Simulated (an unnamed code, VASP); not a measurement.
## Cross-check of H23C21 (amorphous polystyrene at 300 K) between VASP and the unnamed code

Aim: how closely do two programs agree when they are given the same cell, functional and k mesh? Of the first pair: The structure shown is the start of the unnamed-code relaxation below; VASP solves that cell, so the two are compared at the walk's first step.

Main program and level: unnamed code; plane waves, with VASP 6.6.1 beside it; revPBE with D3(BJ).

## (1) The starting structure

The cell holds 176 atoms: 84 C and 92 H. Its edges and angles: a = 12.279 Å, b = 12.279 Å, c = 12.279 Å, α = 90.0°, β = 90.0°, γ = 90.0°. As first built, before any earlier steps moved the atoms or strained the cell (in the runner's words): 2 polystyrene chains of 5 units placed at random, at 0.988 g/cm^3; overlaps pushed apart, then 20 ps at 800 K with MMFF94 bonds, angles, torsions, charges and radii (Halgren, J. Comput. Chem. 17, 490 (1996)) in harmonic and 12-6 forms; charges of ions scaled by 0.8. Snapshot after 30 ps at 300 K and fixed volume.

## (2) the unnamed code: relaxation, revPBE with D3(BJ)

The unnamed code runs on its default PAW (the set named soft_2) files.

The two programs are compared at the cell with which this relaxation starts, whose forces are those of its first step.

File input.yaml:

```yaml
crystal:
  lattice:
    - [12.27948, 0.0, 0.0]
    - [0.0, 12.27948, 0.0]
    - [0.0, 0.0, 12.27948]
  atoms:
    - { symbol: C, position: [0.84203, 0.45503, 0.40267] }
    - { symbol: C, position: [0.93548, 0.52041, 0.36219] }
    - { symbol: C, position: [0.02979, 0.45778, 0.31889] }
    - { symbol: C, position: [0.07587, 0.38477, 0.41574] }
    - { symbol: C, position: [0.08888, 0.27312, 0.39788] }
    - { symbol: C, position: [0.13692, 0.20326, 0.47429] }
    - { symbol: C, position: [0.16194, 0.24621, 0.57602] }
    - { symbol: C, position: [0.14278, 0.35488, 0.59631] }
    - { symbol: C, position: [0.09742, 0.42619, 0.51836] }
    - { symbol: C, position: [0.11512, 0.54149, 0.28914] }
    - { symbol: C, position: [0.21459, 0.48635, 0.23347] }
    - { symbol: C, position: [0.19505, 0.43609, 0.1211] }
    - { symbol: C, position: [0.13136, 0.48384, 0.03772] }
    - { symbol: C, position: [0.11918, 0.43108, 0.94149] }
    - { symbol: C, position: [0.15673, 0.32512, 0.92202] }
    - { symbol: C, position: [0.21181, 0.27244, 0.00213] }
    - { symbol: C, position: [0.22963, 0.3246, 0.10375] }
    - { symbol: C, position: [0.29909, 0.57596, 0.21616] }
    - { symbol: C, position: [0.37782, 0.58234, 0.31524] }
    - { symbol: C, position: [0.47664, 0.64942, 0.28582] }
    - { symbol: C, position: [0.56795, 0.58805, 0.26678] }
    - { symbol: C, position: [0.66272, 0.64566, 0.23643] }
    - { symbol: C, position: [0.664, 0.75656, 0.22751] }
    - { symbol: C, position: [0.57321, 0.81759, 0.25013] }
    - { symbol: C, position: [0.47609, 0.76119, 0.27757] }
    - { symbol: C, position: [0.32676, 0.61624, 0.42483] }
    - { symbol: C, position: [0.40588, 0.65601, 0.51281] }
    - { symbol: C, position: [0.34086, 0.70986, 0.59919] }
    - { symbol: C, position: [0.25764, 0.65028, 0.65117] }
    - { symbol: C, position: [0.20274, 0.70506, 0.73903] }
[... 140 atom lines left out ...]
    - { symbol: H, position: [0.20131, 0.89048, 0.33056] }
    - { symbol: H, position: [0.28377, 0.81905, 0.15753] }
    - { symbol: H, position: [0.16035, 0.80033, 0.99778] }
    - { symbol: H, position: [0.81528, 0.92705, 0.02258] }
    - { symbol: H, position: [0.81874, 0.85414, 0.89487] }
    - { symbol: H, position: [0.86268, 0.78538, 0.01396] }
kpoints:
  mp_grid: { grid: [1, 1, 1] }
hamiltonian:
  xc: revpbe
  dispersion: d3bj
scf:
  occupations: { method: fermi_dirac, width: 0.05 }
output:
  forces: true
relax:
  f_tol: 0.05
  max_steps: 200
  cell: {}
```

Launch:

```
> dft run input.yaml --threads 4 --pin off --max-ram 8192MiB --backend cpu --events-out ev --progress --plain --runs-dir out
```

Numbers of over 12 decimals in the logs are rounded to 6 here.

Log:

```text
Engine: dft, x86_64-unknown-linux-gnu
Pseudopotentials: kind: paw
Pseudopotential: C, paw, valence charge 4, recommended cutoff 420 eV (normal), C.paw
Pseudopotential: H, paw, valence charge 1, recommended cutoff 420 eV (normal), H.paw
Functional definition: revPBE
  parameter kappa = 1.245
  parameter beta = 0.066725
  exchange = pbe_x(kappa = kappa, mu = beta*pi^2/3)
  correlation = pbe_c(beta = beta)
Crystal: 176 atoms, lattice volume = 1851.569 Å³
Basis set: ecut = 420 eV, 36257 PW (Γ), exchange–correlation on 180×180×180 points (8 copies of the dense FFT grid, shifted against one another)
Bands: 390, of which v1, the nominal top of the filled ones, is band 214 counted from 1 (213 counted from 0)
Symmetry: 1 space group operations
Space group: P1 (ITA 1), of the structure as read, at distance tolerance 1.2e-4 Å
k-points: 1
Non-local potential: C, projectors of the file, l = 0: 2, l = 1: 2, l = 2: 1
Non-local potential: H, projectors of the file, l = 0: 2, l = 1: 1
PAW form: soft (Blöchl's): semilocal exchange-correlation on the pseudo side does not see the compensation charge
PAW frozen core: C, regenerated for the run's functional, and the local potential with it (the file was generated under x = pbe(κ = 0.804, μ = 0.219515), c = pbe(β = 0.066725))
PAW one-centre angular grid: C, 110 points (default); XC on 64 Gauss nodes
PAW one-centre angular grid: H, 110 points (default); XC on 64 Gauss nodes
Initial density: superposition of atomic densities (neutral atoms: chi_scale 0, normalization atom), corrected by the library's trained network
Initial wavefunctions: pseudopotential atomic-orbital guess
Functional: x = revpbe(κ = 1.245, μ = 0.219515), c = pbe(β = 0.066725)
SCF iter   1: F=—  HF=-22654.485281 eV  |F-HF|=—  |Δ(HF+E_count)|=         —  Δρ=4.87e-3  dr2=4.64e-1  ethr=1.77e-3  ⟨swp⟩=6.0  Hψ=1819  notcnv=0  defer=74
preconditioner: auto → Resta (q_TF=auto, 2.137 Å⁻¹)  ε∞=2.4  [insulator: Δε(μ)=3.971 eV  Ē_g=15.213 eV  σ=0.050 eV  W_gap=1.00  n_scr=304 (ndim 8)  ℏωp=17.9 eV  f_vac=0.238  D(μ)=0.00/eV (n_scr^D=0)  ε∞_Penn≈2.4]
SCF iter   2: F=—  HF=-22654.484568 eV  |F-HF|=—  |Δ(HF+E_count)|=   7.13e-4  Δρ=2.38e-3  dr2=1.06e-1  ethr=1.08e-4  ⟨swp⟩=3.0  Hψ=670  notcnv=0  defer=169
SCF iter   3: F=—  HF=-22654.515250 eV  |F-HF|=—  |Δ(HF+E_count)|=   3.07e-2  Δρ=8.93e-4  dr2=2.04e-2  ethr=2.47e-5  ⟨swp⟩=2.0  Hψ=363  notcnv=0  defer=169
SCF iter   4: F=—  HF=-22654.517352 eV  |F-HF|=—  |Δ(HF+E_count)|=   2.10e-3  Δρ=2.63e-4  dr2=1.81e-3  ethr=4.76e-6  ⟨swp⟩=2.0  Hψ=414  notcnv=0  defer=169
SCF iter   5: F=—  HF=-22654.517432 eV  |F-HF|=—  |Δ(HF+E_count)|=   7.99e-5  Δρ=1.06e-4  dr2=2.87e-4  ethr=4.23e-7  ⟨swp⟩=2.0  Hψ=419  notcnv=0  defer=169
SCF iter   6: F=—  HF=-22654.517303 eV  |F-HF|=—  |Δ(HF+E_count)|=   1.29e-4  Δρ=3.31e-5  dr2=3.04e-5  ethr=6.70e-8  ⟨swp⟩=2.0  Hψ=400  notcnv=0  defer=169
SCF iter   7: F=—  HF=-22654.519840 eV  |F-HF|=—  |Δ(HF+E_count)|=   2.54e-3  Δρ=1.36e-5  dr2=4.96e-6  ethr=7.11e-9  ⟨swp⟩=2.0  Hψ=596  notcnv=0  defer=169
SCF iter   8: F=—  HF=-22654.519838 eV  |F-HF|=—  |Δ(HF+E_count)|=   1.17e-6  Δρ=4.01e-6  dr2=3.51e-7  ethr=1.16e-9  ⟨swp⟩=2.0  Hψ=412  notcnv=0  defer=169
SCF iter   9: F=—  HF=-22654.519839 eV  |F-HF|=—  |Δ(HF+E_count)|=   1.76e-7  Δρ=2.06e-6  dr2=1.07e-7  ethr=2.34e-11  ⟨swp⟩=4.0  Hψ=991  notcnv=0
SCF iter  10: F=-22654.519839 eV  HF=-22654.519839 eV  |F-HF|=2.10e-9  |Δ(HF+E_count)|=   1.82e-9  Δρ=4.86e-7  dr2=5.23e-9  ethr=2.34e-11  ⟨swp⟩=4.0  Hψ=875  notcnv=0
SCF 1 converged in 10 iterations: F = -22654.519839 eV  dr2 = 5.23e-9
  greatest PAW one-centre occupation: 0.691 electrons in one spin orbital (limit 2), on the C atom at site 127 (counted from 0), in its partial waves of l = 0
relax step   1: F+E_penalty+E_count = -22654.51983862 eV  Δ(F+E_penalty+E_count) = +0.000e0 eV  max|allowed force component| = 3.377e0 eV/Å  Δτ_max = 0.0000 Å  P = +2.167 GPa  Ω = 1851.569 Å³  (10 SCF iters, dr2 threshold 1.00e-7 eV, accepted)
Crystal: 176 atoms, lattice volume = 1883.554 Å³
Basis set: ecut = 420 eV, 36791 PW (Γ), exchange–correlation on 180×180×180 points (8 copies of the dense FFT grid, shifted against one another)
Initial density: handed on by an earlier stage of this run
Initial wavefunctions: those handed on with the density
iter 1 solved again at ethr=7.66e-4 eV; its pass at ethr=3.10e-3 eV (dr2=3.28e0 eV) is discarded
SCF iter   1: F=—  HF=-22660.536571 eV  |F-HF|=—  |Δ(HF+E_count)|=         —  Δρ=1.77e-2  dr2=3.28e0  ethr=7.66e-4  ⟨swp⟩=7.0  Hψ=1927  notcnv=0
preconditioner: auto → Resta (q_TF=auto, 2.131 Å⁻¹)  ε∞=2.4  [insulator: Δε(μ)=3.932 eV  Ē_g=15.035 eV  σ=0.050 eV  W_gap=1.00  n_scr=304 (ndim 8)  ℏωp=17.7 eV  f_vac=0.262  D(μ)=0.00/eV (n_scr^D=0)  ε∞_Penn≈2.4]
[...]
- { symbol: H, position: [0.387737, 0.820717, 0.332703] }
    - { symbol: H, position: [0.282603, 0.555020, 0.432070] }
    - { symbol: H, position: [0.283511, 0.698320, 0.400003] }
    - { symbol: H, position: [0.482150, 0.709618, 0.479188] }
    - { symbol: H, position: [0.265806, 0.596097, 0.661720] }
    - { symbol: H, position: [0.183764, 0.720905, 0.822905] }
    - { symbol: H, position: [0.235621, 0.929660, 0.863539] }
    - { symbol: H, position: [0.363003, 1.012030, 0.735615] }
    - { symbol: H, position: [0.442840, 0.885094, 0.570911] }
    - { symbol: H, position: [0.417335, 0.491327, 0.577144] }
    - { symbol: H, position: [0.514535, 0.497813, 0.470498] }
    - { symbol: H, position: [0.617303, 0.486319, 0.637161] }
    - { symbol: H, position: [0.442474, 0.448307, 0.754893] }
    - { symbol: H, position: [0.364222, 0.502397, 0.943173] }
    - { symbol: H, position: [0.405791, 0.696336, 0.051822] }
    - { symbol: H, position: [0.526624, 0.830893, 0.968214] }
    - { symbol: H, position: [0.606074, 0.775731, 0.779833] }
    - { symbol: H, position: [0.731414, 0.657937, 0.652937] }
    - { symbol: H, position: [0.686755, 0.620976, 0.510719] }
    - { symbol: H, position: [0.624180, 0.740581, 0.595100] }
    - { symbol: C, position: [0.381348, 0.229630, 0.426439] }
    - { symbol: C, position: [0.392161, 0.212160, 0.550881] }
    - { symbol: C, position: [0.509326, 0.233441, 0.603468] }
    - { symbol: C, position: [0.596726, 0.160582, 0.534654] }
    - { symbol: C, position: [0.666353, 0.210900, 0.462492] }
    - { symbol: C, position: [0.750188, 0.145285, 0.402614] }
    - { symbol: C, position: [0.764542, 0.027335, 0.412832] }
    - { symbol: C, position: [0.693704, 0.975312, 0.481805] }
    - { symbol: C, position: [0.611060, 0.041477, 0.541917] }
    - { symbol: C, position: [0.507348, 0.213977, 0.728925] }
    - { symbol: C, position: [0.606119, 0.258054, 0.805563] }
    - { symbol: C, position: [0.589345, 0.228958, 0.924516] }
    - { symbol: C, position: [0.582791, 0.316353, 1.016944] }
    - { symbol: C, position: [0.572371, 0.288136, 0.126574] }
    - { symbol: C, position: [0.568179, 0.172281, 0.145921] }
    - { symbol: C, position: [0.573011, 0.084487, 0.054318] }
    - { symbol: C, position: [0.583552, 0.112751, 0.944975] }
    - { symbol: C, position: [0.717265, 0.206842, 0.759235] }
    - { symbol: C, position: [0.821016, 0.241282, 0.830647] }
    - { symbol: C, position: [0.847694, 0.368238, 0.831520] }
    - { symbol: C, position: [0.862022, 0.441791, 0.933088] }
    - { symbol: C, position: [0.894119, 0.556732, 0.933265] }
    - { symbol: C, position: [0.912386, 0.599884, 0.831378] }
    - { symbol: C, position: [0.897806, 0.527594, 0.729706] }
[...]
- { symbol: C, position: [0.959661, 0.906907, 0.963899] }
    - { symbol: C, position: [0.027575, 0.905713, 0.071933] }
    - { symbol: C, position: [-0.015545, 0.949216, 0.177763] }
    - { symbol: C, position: [0.050415, 0.953329, 0.275444] }
    - { symbol: C, position: [0.161782, 0.916762, 0.268978] }
    - { symbol: C, position: [0.205790, 0.873015, 0.164276] }
    - { symbol: C, position: [0.138569, 0.866087, 0.067394] }
    - { symbol: C, position: [0.836835, 0.880247, 0.977641] }
    - { symbol: H, position: [0.294805, 0.221625, 0.397454] }
    - { symbol: H, position: [0.431908, 0.165349, 0.373257] }
    - { symbol: H, position: [0.408899, 0.316059, 0.412841] }
    - { symbol: H, position: [0.368072, 0.123360, 0.561251] }
[...]
- { symbol: H, position: [0.898457, -0.019787, 0.184077] }
    - { symbol: H, position: [0.014836, 0.984755, 0.356949] }
    - { symbol: H, position: [0.213365, 0.922321, 0.345095] }
    - { symbol: H, position: [0.292293, 0.844123, 0.157725] }
    - { symbol: H, position: [0.173349, 0.829670, 0.986873] }
    - { symbol: H, position: [0.791756, 0.955096, 0.022386] }
    - { symbol: H, position: [0.795452, 0.858718, 0.895637] }
    - { symbol: H, position: [0.827703, 0.806035, 0.024398] }
```

Wall time 21 min (4 threads of Intel Xeon Platinum 8175M at 2.50GHz (Skylake/Cascade Lake), shared host); peak memory 2.4 GiB.

Reading the cycles: dr2 is the Hartree energy of the density residual (eV), the measure of convergence; HF is the Harris–Foulkes estimate of the energy, which meets the free energy F at convergence.

## (3) VASP: single point, revPBE with D3(BJ), start cell, pair 1

The same cell, functional, mesh and smearing now go to VASP, with its own data sets.

Lines of VASP's logs that name or quote its potential files are left out.

File INCAR:

```
SYSTEM = H23C21
PREC = Accurate
ENCUT = 520
EDIFF = 1E-06
NELM = 120
ISMEAR = -1
SIGMA = 0.05
LREAL = Auto
ALGO = Normal
GGA = RE
IVDW = 12
NBANDS = 337
LORBIT = 11
LWAVE = .FALSE.
LCHARG = .FALSE.
ISIF = 2
LASPH = .TRUE.
GGA_COMPAT = .FALSE.
EFERMI = MIDGAP
```

File POSCAR:

```
H23C21
1.0
   12.2794800000      0.0000000000      0.0000000000
    0.0000000000     12.2794800000      0.0000000000
    0.0000000000      0.0000000000     12.2794800000
C H
84 92
Direct
    0.8420307700      0.4550274116      0.4026717744
    0.9354793525      0.5204129165      0.3621896041
    0.0297895351      0.4577799711      0.3188897250
    0.0758664048      0.3847719936      0.4157423604
    0.0888799851      0.2731223146      0.3978832980
    0.1369194787      0.2032577927      0.4742871848
    0.1619368247      0.2462074941      0.5760178770
    0.1427829191      0.3548765909      0.5963118959
    0.0974226922      0.4261906856      0.5183607123
    0.1151188813      0.5414887275      0.2891409082
    0.2145937776      0.4863479561      0.2334707984
    0.1950489760      0.4360933851      0.1210963331
    0.1313573539      0.4838397066      0.0377214670
    0.1191825712      0.4310768860      0.9414893790
    0.1567330213      0.3251196305      0.9220178705
    0.2118086434      0.2724382466      0.0021336408
    0.2296269875      0.3245984358      0.1037503217
    0.2990924697      0.5759608713      0.2161573617
    0.3778173017      0.5823373628      0.3152413620
    0.4766407047      0.6494167505      0.2858182920
    0.5679475027      0.5880460736      0.2667783978
    0.6627235029      0.6456625199      0.2364269497
    0.6640020587      0.7565629815      0.2275096340
    0.5732083118      0.8175916244      0.2501327418
    0.4760869353      0.7611885845      0.2775687570
    0.3267565076      0.6162394499      0.4248306932
    0.4058803793      0.6560131211      0.5128067312
    0.3408613394      0.7098590494      0.5991866105
    0.2576412030      0.6502799793      0.6511676390
    0.2027365980      0.7050624294      0.7390296658
[... 140 atom lines left out ...]
    0.2013114562      0.8904774469      0.3305596002
    0.2837660878      0.8190493409      0.1575311007
    0.1603488096      0.8003270497      0.9977784076
    0.8152788229      0.9270506569      0.0225823895
    0.8187398815      0.8541404033      0.8948668836
    0.8626831104      0.7853834201      0.0139582458
```

File KPOINTS:

```
Automatic mesh
0
Gamma
1 1 1
0 0 0
```

PAW data sets: C and H (PBE family, release 64).

Launch:

```
> export OMP_NUM_THREADS=4
> mpirun -np 1 vasp_gam
```

Log:

```text
[banner, memory and clock lines left out]
running    1 mpi-ranks, on    1 nodes
[...]
Offloading initialized ...    1 GPUs detected
[...]
|                                                                             |
|               ----> ADVICE to this user running VASP <----                  |
|                                                                             |
|     You enforced a specific xc type in the INCAR file but a different       |
|     [... a line on the potential file left out ...]
|     I HOPE YOU KNOW WHAT YOU ARE DOING!                                     |
|                                                                             |

 LDA part: xc-table for (Slater+PW92), standard interpolation
 POSCAR, INCAR and KPOINTS ok, starting setup
[...]
entering main loop
       N       E                     dE             d eps       ncg     rms          rms(c)
DAV:   1     0.289368158151E+04    0.28937E+04   -0.21498E+05   674   0.116E+03
DAV:   2    -0.807206889490E+03   -0.37009E+04   -0.35056E+04   859   0.273E+02
DAV:   3    -0.115753471707E+04   -0.35033E+03   -0.34684E+03   844   0.850E+01
DAV:   4    -0.116705944662E+04   -0.95247E+01   -0.94964E+01   860   0.160E+01
[...]
DAV:  16    -0.106572596379E+04    0.18865E-04   -0.75603E-05   876   0.226E-02    0.107E-02
DAV:  17    -0.106572596021E+04    0.35767E-05   -0.23920E-05   932   0.132E-02    0.495E-03
DAV:  18    -0.106572595972E+04    0.49099E-06   -0.80778E-06   852   0.676E-03
   1 F= -.10883001E+04 E0= -.10883001E+04  d E =-.591007E-16
```

OUTCAR, selected parts (step 3):

```text
  FREE ENERGIE OF THE ION-ELECTRON SYSTEM (eV)
  ---------------------------------------------------
  free  energy   TOTEN  =     -1088.3000860467 eV

  energy  without entropy=    -1088.3000860467  energy(sigma->0) =    -1088.30008605
```

The run ends at a pressure of 2.21 GPa, with forces up to 4.4 eV/Å.

[end of part 1 of 2]

[Lines on the potential files, build, host, timing and source positions are cut from VASP's logs without a mark.]

[Logs are printed without paths, hosts, clocks, repeated set-up lines and the standing remarks that a program may print on its own settings, such as how far it seeks lower states.]

[Hosts, paths, dates, database ids (printed as entryN), source tags and the programs' standing remarks are cut or masked in the printed files.]

[VASP runs that did not converge can be left out without a line of their own.]

[The MMFF94 radii named for the starting cell were scaled by 0.96; in molecules described by MMFF94, hydrogen bound to N, O or S took a small fixed 12-6 site in their place.]
